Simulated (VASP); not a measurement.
# RPA total energies of CaS (Oldhamite), part 5 of 5

Wanted: where the RPA puts the energy minimum of CaS (Oldhamite). The scan starts from a database cell, scaled to the smallest volume of the series. The cell is of the rock-salt type, one of the forms listed for this formula. The start is a cell from a database of measured crystal structures.

VASP 6.6.1, plane waves and PAW; the level of theory is named at each step.

So far. Step 24 (Orbitals for comparison: HSE06, volume ratio 1.03): The run ends at a pressure of -1.05 GPa. Step 25 (Comparison: HSE06, volume ratio 1.03): Its energy is -8.7750 eV an atom, on a zero of its own.

The database entry behind the starting cell differs from later determinations by our own check (0.1 to 0.3 % short, probably kX units), so it need not match the best structure at ambient conditions.

**26. Orbitals, volume ratio 1.06**

This step: PBE; plane waves and PAW (Ca_sv_GW, S_GW) (VASP 6.6.1).

The same chain follows at a volume ratio of 1.06.

INCAR reads:

```
SYSTEM = CaS
PREC = Accurate
ENCUT = 380
EDIFF = 1E-08
NELM = 100
ISMEAR = 0
SIGMA = 0.05
LREAL = .FALSE.
ALGO = Normal
GGA = PE
NBANDS = 14
LORBIT = 11
LWAVE = .TRUE.
LCHARG = .FALSE.
KPAR = 8
```

POSCAR reads:

```
CaS
1.0
    0.0000000000      2.8987592541      2.8987592541
    2.8987592541      0.0000000000      2.8987592541
    2.8987592541      2.8987592541      0.0000000000
Ca S
1 1
Direct
    0.0000000000      0.0000000000      0.0000000000
    0.5000000000      0.5000000000      0.5000000000
```

KPOINTS reads:

```
Automatic mesh
0
Gamma
4 4 4
0 0 0
```

The projector-augmented-wave data sets are Ca_sv_GW and S_GW (PBE family, release 64).

Launch:

```
> mpirun -np 8 vasp_std
```

Output:

```text
[... set-up lines as in an earlier step ...]
 entering main loop
       N       E                     dE             d eps       ncg     rms          rms(c)
DAV:   1     0.124044807708E+03    0.12404E+03   -0.55304E+03   224   0.805E+02
DAV:   2    -0.523745967394E+01   -0.12928E+03   -0.11598E+03   328   0.354E+02
DAV:   3    -0.169622058106E+02   -0.11725E+02   -0.11593E+02   364   0.100E+02
DAV:   4    -0.171822064410E+02   -0.22000E+00   -0.21970E+00   326   0.123E+01
[...]
DAV:  14    -0.152795172855E+02   -0.28815E-06   -0.10948E-06   266   0.696E-03    0.116E-02
DAV:  15    -0.152795172402E+02    0.45281E-07   -0.53872E-08   358   0.252E-03    0.244E-03
DAV:  16    -0.152795172326E+02    0.75747E-08   -0.34805E-09   172   0.412E-04
   1 F= -.15279517E+02 E0= -.15279517E+02  d E =-.297685E-20
 writing wavefunctions
```

The job ended after 2.8 s (8 MPI ranks of AMD EPYC 7R43, shared host; peak memory 1.1 GiB; 17 s of CPU time).

OUTCAR, selected parts (step 26):

```text
  Total       -0.7636362     -0.7636362     -0.7636362     -0.0000000      0.0000000     -0.0000000
  in kB      -25.1148521    -25.1148521    -25.1148521     -0.0000000      0.0000000     -0.0000000
  external PRESSURE =     -25.1148521 kB  Pullay stress =       0.0000000 kB

 POSITION                                       TOTAL-FORCE (eV/Angst)
 -----------------------------------------------------------------------------------
      0.00000      0.00000      0.00000         0.000000     -0.000000      0.000000
      2.89876      2.89876      2.89876        -0.000000      0.000000     -0.000000
 -----------------------------------------------------------------------------------
    total drift:                                0.000000      0.000000      0.000000

  FREE ENERGIE OF THE ION-ELECTRON SYSTEM (eV)
  ---------------------------------------------------
  free  energy   TOTEN  =       -15.2795172326 eV

  energy  without entropy=      -15.2795172326  energy(sigma->0) =      -15.27951723

[... 1 part as in an earlier step ...]

[... 2 further parts left out ...]
[key lines of the parts left out:]
E-fermi :   3.9930
```

The run ends at a pressure of -2.51 GPa.

**27. Exact exchange, volume ratio 1.06**

This step: Hartree-Fock energy on PBE orbitals; plane waves and PAW (Ca_sv_GW, S_GW) (VASP 6.6.1).

Exact exchange at this point.

INCAR reads:

```
SYSTEM = CaS
PREC = Accurate
ENCUT = 380
ISMEAR = 0
SIGMA = 0.05
LREAL = .FALSE.
GGA = PE
NBANDS = 14
ALGO = Eigenval
NELM = 1
LHFCALC = .TRUE.
AEXX = 1
ALDAC = 0
AGGAC = 0
PRECFOCK = Normal
LWAVE = .FALSE.
LCHARG = .FALSE.
```

POSCAR is that of step 26.

KPOINTS is that of step 26.

The WAVECAR or CHGCAR of an earlier step is read.

Launch:

```
> mpirun -np 8 vasp_std
```

Output:

```text
[... set-up lines as in an earlier step ...]
 entering main loop
       N       E                     dE             d eps       ncg     rms          rms(c)
EIG:   1    -0.264576722629E+02   -0.26458E+02    0.00000E+00     0   0.000E+00
   1 F= -.26457672E+02 E0= -.26457672E+02  d E =-.602883E-18
```

It took 5.6 s on 8 MPI ranks; peak memory 0.74 GiB.

Parts of OUTCAR (step 27):

```text
 POSITION                                       TOTAL-FORCE (eV/Angst)
 -----------------------------------------------------------------------------------
      0.00000      0.00000      0.00000        -0.000000      0.000000     -0.000000
      2.89876      2.89876      2.89876         0.000000     -0.000000      0.000000
 -----------------------------------------------------------------------------------
    total drift:                                0.000000      0.000001     -0.000000

  FREE ENERGIE OF THE ION-ELECTRON SYSTEM (eV)
  ---------------------------------------------------
  free  energy   TOTEN  =       -26.4576722629 eV

  energy  without entropy=      -26.4576722629  energy(sigma->0) =      -26.45767226

[... 2 parts as in an earlier step ...]

[... 1 further part left out ...]
[key lines of the parts left out:]
E-fermi :   3.9714
```

The Hartree-Fock energy on these orbitals is -13.2288 eV an atom.

**28. Empty bands, volume ratio 1.06**

This step: PBE; plane waves and PAW (Ca_sv_GW, S_GW) (VASP 6.6.1).

The empty bands are made again, for the run that follows.

INCAR reads:

```
SYSTEM = CaS
PREC = Accurate
ENCUT = 380
ISMEAR = 0
SIGMA = 0.05
LREAL = .FALSE.
GGA = PE
NBANDS = 864
ALGO = Exact
NELM = 1
LWAVE = .TRUE.
LCHARG = .FALSE.
LOPTICS = .TRUE.
NEDOS = 1000
CSHIFT = 0.1
```

POSCAR is that of step 27.

KPOINTS is that of step 27.

Launch:

```
> mpirun -np 8 vasp_std
```

Output:

```text
[banner, memory and clock lines left out]
running    8 mpi-ranks, on    1 nodes
[...]
[... a notice as in an earlier step ...]

 LDA part: xc-table for (Slater+PW92), standard interpolation
 found WAVECAR, reading the header
  number of bands has changed, file:    14 present:   864
  trying to continue reading WAVECAR, but it might fail
 POSCAR, INCAR and KPOINTS ok, starting setup
[...]
reading WAVECAR
 random initialization beyond band           14
 the WAVECAR file was read successfully
 initial charge from wavefunction
 entering main loop
       N       E                     dE             d eps       ncg     rms          rms(c)
DIA:   1    -0.152795172441E+02   -0.15280E+02    0.00000E+00     0   0.000E+00
   1 F= -.15279517E+02 E0= -.15279517E+02  d E =-.300586E-18
 writing wavefunctions
 optical routines
 imaginary and real dielectric function
 recalculating local potential from charge density
 direction            1
 direction            2
 direction            3
```

Run time: 5.4 s. Hardware: 8 MPI ranks; peak memory 0.96 GiB.

From OUTCAR (step 28):

```text
  Total       -0.7634380     -0.7634380     -0.7634380      0.0000000      0.0000000      0.0000000
  in kB      -25.1083352    -25.1083352    -25.1083352      0.0000000      0.0000000      0.0000000
  external PRESSURE =     -25.1083352 kB  Pullay stress =       0.0000000 kB

 POSITION                                       TOTAL-FORCE (eV/Angst)
 -----------------------------------------------------------------------------------
      0.00000      0.00000      0.00000         0.000000      0.000000      0.000000
      2.89876      2.89876      2.89876        -0.000000     -0.000000     -0.000000
 -----------------------------------------------------------------------------------
    total drift:                                0.000000      0.000000      0.000000

  FREE ENERGIE OF THE ION-ELECTRON SYSTEM (eV)
  ---------------------------------------------------
  free  energy   TOTEN  =       -15.2795172441 eV

  energy  without entropy=      -15.2795172441  energy(sigma->0) =      -15.27951724

[... 1 part as in an earlier step ...]

[... 2 further parts left out ...]
[key lines of the parts left out:]
E-fermi :   3.9743
```

WAVECAR now holds 864 bands for 16 electrons.

**29. RPA correlation, volume ratio 1.06**

This step: RPA correlation on PBE orbitals; plane waves and PAW (Ca_sv_GW, S_GW) (VASP 6.6.1).

RPA correlation at this point.

INCAR reads:

```
SYSTEM = CaS
PREC = Accurate
ENCUT = 380
ISMEAR = 0
SIGMA = 0.05
LREAL = .FALSE.
GGA = PE
NBANDS = 864
ALGO = ACFDT
ENCUTGW = 200
NOMEGA = 12
PRECFOCK = Fast
LWAVE = .FALSE.
LCHARG = .FALSE.
```

POSCAR is that of step 28.

KPOINTS is that of step 28.

Launch:

```
> mpirun -np 8 vasp_std
```

Output:

```text
[banner, memory and clock lines left out]
running    8 mpi-ranks, on    1 nodes
[...]
[... a notice as in an earlier step ...]

 LDA part: xc-table for (Slater+PW92), standard interpolation
 found WAVECAR, reading the header
 POSCAR, INCAR and KPOINTS ok, starting setup
[...]
reading WAVECAR
 the WAVECAR file was read successfully
 initial charge from wavefunction
 available memory per node:     96.99 GB, setting MAXMEM to     99315

 The Fermi energy was updated, please check that it is located mid-gap
 values below the HOMO (VB) or above the LUMO (CB) will cause erroneous energies
 E-fermi :   4.9070

 the WAVEDER file was read successfully
 set NWRITE>2 for more details about minimax calculation
 number of imaginary grid points requested:      12
 number of distinct grids requested:  1
 quadrature errors minimized for energies in [ 0.247E+01, 0.411E+03 ]
 bosonic grid (T=0, re) determined with error: 0.1267E-07
 bosonic grid (re): 0.1267E-07
[...]
NQ=   2    0.2500    0.0000    0.0000,
|.........|.........|.........|.........
 performed      10228000 updates of chi_q(r,r)
 total number of BLAS operations       8439.59 Gflops
NQ=   3    0.5000    0.0000    0.0000,
|.........|.........|.........|.........
 performed      15342000 updates of chi_q(r,r)
 total number of BLAS operations      12171.01 Gflops
NQ=   4    0.2500    0.2500    0.0000,
|.........|.........|.........|.........
 performed      20456000 updates of chi_q(r,r)
 total number of BLAS operations      16128.15 Gflops
NQ=   5    0.5000    0.2500    0.0000,
|.........|.........|.........|.........
 performed      25570000 updates of chi_q(r,r)
 total number of BLAS operations      20187.73 Gflops
NQ=   6   -0.2500    0.2500    0.0000,
|.........|.........|.........|.........
 performed      30684000 updates of chi_q(r,r)
 total number of BLAS operations      24247.31 Gflops
NQ=   7    0.5000    0.5000    0.0000,
|.........|.........|.........|.........
 performed      35798000 updates of chi_q(r,r)
 total number of BLAS operations      27978.73 Gflops
NQ=   8   -0.2500    0.5000    0.2500,
|.........|.........|.........|.........
 performed      40912000 updates of chi_q(r,r)
 total number of BLAS operations      31859.89 Gflops
 entering main loop
```

The job ended after 2.5 min (8 MPI ranks; peak memory 1.9 GiB).

Parts of OUTCAR (step 29):

```text
      cutoff energy     smooth cutoff   RPA   correlation   Hartree contr. to MP2
---------------------------------------------------------------------------------
            200.000           160.000      -20.2399620673      -29.8449301216
            190.476           152.381      -20.0221836229      -29.5878695768
            181.406           145.125      -19.7969576328      -29.3193631312
            172.768           138.214      -19.5589405169      -29.0327185860
            164.541           131.632      -19.3124800983      -28.7329179520
            156.705           125.364      -19.0574514549      -28.4194394137
            149.243           119.394      -18.7891533703      -28.0863671369
            142.136           113.709      -18.5149562889      -27.7426659345
  linear regression

[... 2 parts as in an earlier step ...]

[... 2 further parts left out ...]
[key lines of the parts left out:]
E-fermi :   4.9070
```

Extrapolated by the program to an infinite response cutoff, the correlation energy is -11.395 eV an atom, +26 meV against the point before. With exact exchange the total is -24.6243 eV an atom.

**30. Orbitals for comparison: HSE06, volume ratio 1.06**

This step: PBE; plane waves and PAW (Ca_sv_GW, S_GW) (VASP 6.6.1).

Starting orbitals, as before.

INCAR reads:

```
SYSTEM = CaS
PREC = Accurate
ENCUT = 380
EDIFF = 1E-05
NELM = 100
ISMEAR = 0
SIGMA = 0.05
LREAL = .FALSE.
ALGO = Normal
GGA = PE
NBANDS = 14
LORBIT = 11
LWAVE = .TRUE.
LCHARG = .FALSE.
KPAR = 8
```

POSCAR is that of step 29.

KPOINTS is that of step 29.

Launch:

```
> mpirun -np 8 vasp_std
```

Output:

```text
[... set-up lines as in an earlier step ...]
 entering main loop
       N       E                     dE             d eps       ncg     rms          rms(c)
[... 12 cycles as in an earlier step ...]
DAV:  13    -0.152795167716E+02    0.73337E-05   -0.26763E-05   310   0.498E-02
   1 F= -.15279517E+02 E0= -.15279517E+02  d E =-.277869E-20
 writing wavefunctions
```

It took 2.4 s on 8 MPI ranks; peak memory 1 GiB.

From OUTCAR (step 30):

```text
  Total       -0.7588815     -0.7588815     -0.7588815      0.0000000      0.0000000     -0.0000000
  in kB      -24.9584781    -24.9584781    -24.9584781      0.0000000      0.0000000     -0.0000000
  external PRESSURE =     -24.9584781 kB  Pullay stress =       0.0000000 kB

  FREE ENERGIE OF THE ION-ELECTRON SYSTEM (eV)
  ---------------------------------------------------
  free  energy   TOTEN  =       -15.2795167716 eV

  energy  without entropy=      -15.2795167716  energy(sigma->0) =      -15.27951677

[... 3 parts as in an earlier step ...]

[... 1 further part left out ...]
[key lines of the parts left out:]
E-fermi :   3.9932
```

The run ends at a pressure of -2.50 GPa.

**31. Comparison: HSE06, volume ratio 1.06**

This step: HSE06; plane waves and PAW (Ca_sv_GW, S_GW) (VASP 6.6.1).

The comparison at this point.

INCAR reads:

```
SYSTEM = CaS
PREC = Accurate
ENCUT = 380
EDIFF = 1E-06
NELM = 100
ISMEAR = 0
SIGMA = 0.05
LREAL = .FALSE.
ALGO = Normal
LHFCALC = .TRUE.
AEXX = 0.25
GGA = PE
HFSCREEN = 0.2
LASPH = .TRUE.
NBANDS = 14
PRECFOCK = Fast
LWAVE = .FALSE.
LCHARG = .FALSE.
KPAR = 8
```

POSCAR is that of step 30.

KPOINTS is that of step 30.

The WAVECAR or CHGCAR of an earlier step is read.

Launch:

```
> mpirun -np 8 vasp_std
```

Output:

```text
[... set-up lines as in an earlier step ...]
 entering main loop
       N       E                     dE             d eps       ncg     rms          rms(c)
DAV:   1    -0.175325285139E+02   -0.17533E+02   -0.20756E-01   346   0.780E+00    0.742E-01
DAV:   2    -0.175332886353E+02   -0.76012E-03   -0.19195E-02   330   0.111E+00    0.533E-01
DAV:   3    -0.175321108628E+02    0.11778E-02   -0.23011E-03   350   0.476E-01    0.318E-01
DAV:   4    -0.175318989007E+02    0.21196E-03   -0.40099E-04   366   0.199E-01    0.179E-01
DAV:   5    -0.175318147569E+02    0.84144E-04   -0.51825E-05   364   0.654E-02    0.974E-02
DAV:   6    -0.175317841573E+02    0.30600E-04   -0.18764E-05   342   0.325E-02    0.594E-02
DAV:   7    -0.175317747666E+02    0.93908E-05   -0.66534E-06   360   0.204E-02    0.345E-02
DAV:   8    -0.175317718009E+02    0.29657E-05   -0.17729E-06   254   0.130E-02    0.196E-02
DAV:   9    -0.175317708181E+02    0.98281E-06   -0.71424E-07   208   0.102E-02
   1 F= -.17531771E+02 E0= -.17531771E+02  d E =-.784738E-28
```

It took 22 s on 8 MPI ranks; peak memory 1.7 GiB; 2.8 min of CPU time.

OUTCAR, selected parts (step 31):

```text
 POSITION                                       TOTAL-FORCE (eV/Angst)
 -----------------------------------------------------------------------------------
      0.00000      0.00000      0.00000        -0.000000     -0.000000      0.000000
      2.89876      2.89876      2.89876         0.000000      0.000000     -0.000000
 -----------------------------------------------------------------------------------
    total drift:                               -0.000011     -0.000007     -0.000004

  FREE ENERGIE OF THE ION-ELECTRON SYSTEM (eV)
  ---------------------------------------------------
  free  energy   TOTEN  =       -17.5317708181 eV

  energy  without entropy=      -17.5317708181  energy(sigma->0) =      -17.53177082

[... 2 parts as in an earlier step ...]

[... 1 further part left out ...]
[key lines of the parts left out:]
E-fermi :   3.4066
```

Its energy is -8.7659 eV an atom, on a zero of its own.

**32. Summary**

This step: exact exchange and RPA correlation on PBE orbitals, beside HSE06; plane waves and PAW (VASP 6.6.1).

No new run; the numbers come from the runs before.

Numbers from this step:

```
equilibrium volume, EXX+RPA : 22.97 Å³/atom
bulk modulus                : 63.34 GPa
```

Table of energy above the lowest point by volume; values in meV/atom:

```csv
volume (Å³/atom),PBE,EXX,EXX+RPA,HSE06
21.60,24.2,112,15.1,20.6
22.29,7.57,67.2,3.43,5.66
22.98,0,34.6,0,0
23.67,0.243,12.6,3.69,2.32
24.36,7.38,0,16.7,11.4
```

Cost is wall time times ranks on a shared host; the EXX and RPA rows hold the orbitals run too, the hybrid row not its starting run, and runs of a few seconds are mostly start-up. Fits of the equation of state:

```csv
level,V0 (Å³/atom),B0 (GPa),fit error (meV/atom),minimum inside the series,cost a point (core minutes)
PBE,23.29,57.89,0.01124,yes,0.39
EXX,25.09,62.02,0.01975,no,1.15
EXX+RPA,22.97,63.34,0.1937,yes,18.96
HSE06,23.11,60.05,0.004548,yes,2.5
```

**33. What came out**

- PBE: V0 23.29 Å³/atom, B0 57.9 GPa
- EXX: V0 25.09 Å³/atom, B0 62.0 GPa (outside the series)
- EXX+RPA: V0 22.97 Å³/atom, B0 63.3 GPa
- HSE06: V0 23.11 Å³/atom, B0 60.0 GPa

Exact exchange with RPA correlation puts the minimum at 22.97 Å³ an atom, with a bulk modulus of 63.3 GPa. PBE puts the volume 1.4 % above EXX+RPA, at roughly 1/49 of its cost. HSE06 puts the volume 0.58 % above EXX+RPA, at roughly 1/8 of its cost. Mesh, ENCUT and response cutoff weren't varied, and the extrapolation in the response cutoff changes with the volume, so small differences in volume between the levels aren't resolved. Exact exchange and correlation are taken on one coarse mesh and aren't self-consistent; the correlation energy is extrapolated in the response cutoff by the program, which at the first volume adds -1282 meV an atom to the value at the highest cutoff and varies with the volume; a small fit error says nothing about that part. NBANDS follows the largest plane-wave count of any k point, which rises in steps with the volume. The cheaper functionals share the mesh, and the fits are third-order Birch-Murnaghan curves. Not tabulated here, as repeats of values shown or as unfit to read for their mesh, reference level or band range: eps2 curves (empty bands); eps1 curves and static values (empty bands); gaps (empty bands).

[Lines on the potential files, build, host, timing and source positions are cut from VASP's logs without a mark.]

[Logs are printed without paths, hosts, clocks, repeated set-up lines and the standing remarks that a program may print on its own settings, such as how far it seeks lower states.]

[Hosts, paths, dates, database ids (printed as entryN), source tags and the programs' standing remarks are cut or masked in the printed files.]

[Pressures printed for these runs are not shown converged in the cutoff: they can be off by several GPa and have the wrong sign.]
